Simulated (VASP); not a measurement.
**A VASP 6.6.1 single-point calculation on TlF**

INCAR

```
PREC = Accurate
GGA = PE
NSW = 0
EDIFF = 1E-7
NELM = 68
NBANDS = 17
LREAL = .FALSE.
LCHARG = .FALSE.
LASPH = .TRUE.
SIGMA = 0.5
ENCUT = 520
IBRION = -1
ISMEAR = 0
ISIF = 2
LWAVE = .FALSE.
```

KPOINTS

```
KPOINTS created by Atomic Simulation Environment
0
Gamma
8 8 8
0 0 0
```

POSCAR

```
Tl F
 1.0000000000000000
     0.0000000000000000    2.8081946606999999    2.8083708175000002
     2.8078827117000000    0.0000000000000000    2.8083708175000002
     2.8078827117000000    2.8081946606999999    0.0000000000000000
 Tl  F
   1   1
Cartesian
  0.0000000000000000  0.0000000000000000  0.0000000000000000
  2.8078827117000000  2.8081946606999999  2.8083708175000002
```

The recommended PBE PAW datasets give the neutral cell 20 valence electrons.

Command

```
mpirun -np 1 vasp_std
```

OSZICAR

```
N       E                     dE             d eps       ncg     rms          rms(c)
DAV:   1     0.991030307499E+02    0.99103E+02   -0.10990E+04  3422   0.108E+03
DAV:   2    -0.598290283166E+01   -0.10509E+03   -0.10172E+03  3713   0.258E+02
DAV:   3    -0.876537086000E+01   -0.27825E+01   -0.27760E+01  3942   0.394E+01
DAV:   4    -0.877807699303E+01   -0.12706E-01   -0.12705E-01  4160   0.293E+00
DAV:   5    -0.877818446475E+01   -0.10747E-03   -0.10747E-03  4105   0.266E-01    0.627E+00
DAV:   6    -0.750405679692E+01    0.12741E+01   -0.49080E+00  3321   0.182E+01    0.313E+00
DAV:   7    -0.747159213564E+01    0.32465E-01   -0.32657E-01  3517   0.357E+00    0.154E+00
DAV:   8    -0.745028564003E+01    0.21306E-01   -0.78867E-02  3332   0.239E+00    0.351E-01
DAV:   9    -0.744973819828E+01    0.54744E-03   -0.59160E-03  3776   0.455E-01    0.105E-01
DAV:  10    -0.745041928763E+01   -0.68109E-03   -0.10612E-03  3349   0.248E-01    0.477E-02
DAV:  11    -0.745033894276E+01    0.80345E-04   -0.15540E-04  3731   0.814E-02    0.193E-02
DAV:  12    -0.745033059884E+01    0.83439E-05   -0.43077E-05  3541   0.469E-02    0.425E-03
DAV:  13    -0.745033218591E+01   -0.15871E-05   -0.73425E-06  3645   0.143E-02    0.290E-03
DAV:  14    -0.745033187703E+01    0.30889E-06   -0.10448E-06  3856   0.694E-03    0.733E-04
DAV:  15    -0.745033183017E+01    0.46851E-07   -0.97255E-08  2643   0.193E-03
   1 F= -.74503318E+01 E0= -.74502983E+01  d E =-.671211E-04
```

From OUTCAR

```
k-points           NKPTS =     95   k-points in BZ     NKDIM =     95   number of bands    NBANDS=     17

   NELECT =      20.0000    total number of electrons

   dimension x,y,z NGX =    30 NGY =   30 NGZ =   30
   dimension x,y,z NGXF=    60 NGYF=   60 NGZF=   60

  energy-cutoff  :      520.00
  volume of cell :       44.29
      direct lattice vectors                 reciprocal lattice vectors
     0.000000000  2.808194661  2.808370818    -0.178070116  0.178050335  0.178039167
     2.807882712  0.000000000  2.808370818     0.178070116 -0.178050335  0.178039167
     2.807882712  2.808194661  0.000000000     0.178070116  0.178050335 -0.178039167

 k-points in reciprocal lattice and weights: KPOINTS created by Atomic Simulation Env
   0.00000000  0.00000000  0.00000000       0.002
   0.12500000 -0.00000000  0.00000000       0.016
   0.25000000 -0.00000000  0.00000000       0.016
   0.37500000  0.00000000  0.00000000       0.016
   0.50000000 -0.00000000  0.00000000       0.008
   0.12500000  0.12500000  0.00000000       0.004
   0.25000000  0.12500000  0.00000000       0.016
   0.37500000  0.12500000  0.00000000       0.016
   ...

 E-fermi :   3.2237

 k-point     1 :       0.0000    0.0000    0.0000
  band No.  band energies     occupation
      1     -18.7380      2.00000
      2      -7.2983      2.00000
      3      -7.2983      2.00000
      4      -7.2983      2.00000
      5      -7.1838      2.00000
      6      -7.1836      2.00000
      7      -2.6666      2.00000
      8      -0.2424      2.00000
      9      -0.2421      2.00000
     10      -0.2420      2.00000
     11      11.8340      0.00000
     12      11.8348      0.00000
     13      11.8363      0.00000
     14      14.4695      0.00000
     15      15.3774      0.00000
     16      15.3775      0.00000
     17      15.3777      0.00000

 k-point     2 :       0.1250   -0.0000    0.0000
  band No.  band energies     occupation
      1     -18.7281      2.00000
      2      -7.3006      2.00000
      3      -7.2870      2.00000
      4      -7.2870      2.00000
      5      -7.1928      2.00000
      6      -7.1926      2.00000
      7      -2.7183      2.00000
      8      -0.2089      2.00000
      9      -0.2087      2.00000
     10       0.0030      2.00000
     11      10.0456      0.00000
     12      11.3648      0.00000
     13      11.3662      0.00000
     14      13.7966      0.00000
     15      15.8070      0.00000
     16      15.8071      0.00000
     17      16.6792      0.00000

 k-point     3 :       0.2500   -0.0000    0.0000
  band No.  band energies     occupation
      1     -18.7051      2.00000
      2      -7.3113      2.00000
      3      -7.2853      2.00000
      4      -7.2853      2.00000
      5      -7.1883      2.00000
      6      -7.1882      2.00000
      7      -2.7855      2.00000
      8      -0.1271      2.00000
      9      -0.1270      2.00000
     10       0.6367      2.00000
     11       7.4632      0.00000
     12      10.4948      0.00000
     13      10.4964      0.00000
     14      13.4739      0.00000
     15      16.5965      0.00000
     16      16.5968      0.00000
     17      17.6281      0.00000

 ...

  Total        0.3029212      0.3017893      0.3011569      0.0000000      0.0000000      0.0000000
  in kB       10.9584627     10.9175139     10.8946382      0.0000000      0.0000000      0.0000000
  external PRESSURE =      10.9235383 kB  Pullay stress =       0.0000000 kB

 POSITION                                       TOTAL-FORCE (eV/Angst)
 -----------------------------------------------------------------------------------
      0.00000      0.00000      0.00000         0.000000     -0.000000      0.000000
      2.80788      2.80819      2.80837         0.000000      0.000000     -0.000000
 -----------------------------------------------------------------------------------
    total drift:                                0.000000      0.000000      0.000000

  FREE ENERGIE OF THE ION-ELECTRON SYSTEM (eV)
  ---------------------------------------------------
  free  energy   TOTEN  =        -7.4503318302 eV

  energy  without entropy=       -7.4502647090  energy(sigma->0) =       -7.45029827
```

It converged. Results: gap between bands v and c on the k mesh 2.13 eV; least direct gap on the k mesh 2.13 eV; pressure 1.1 GPa. Band v is the last that the valence electrons fill when counted band by band, and c is the next.

On sound settings PBE gives a gap of 2.13 eV on its mesh and a pressure of 1.1 GPa for the intended cell.

The run took about 52 s on one core of a shared host (Intel Xeon Platinum 8488C) and held 0.22 GiB at most.
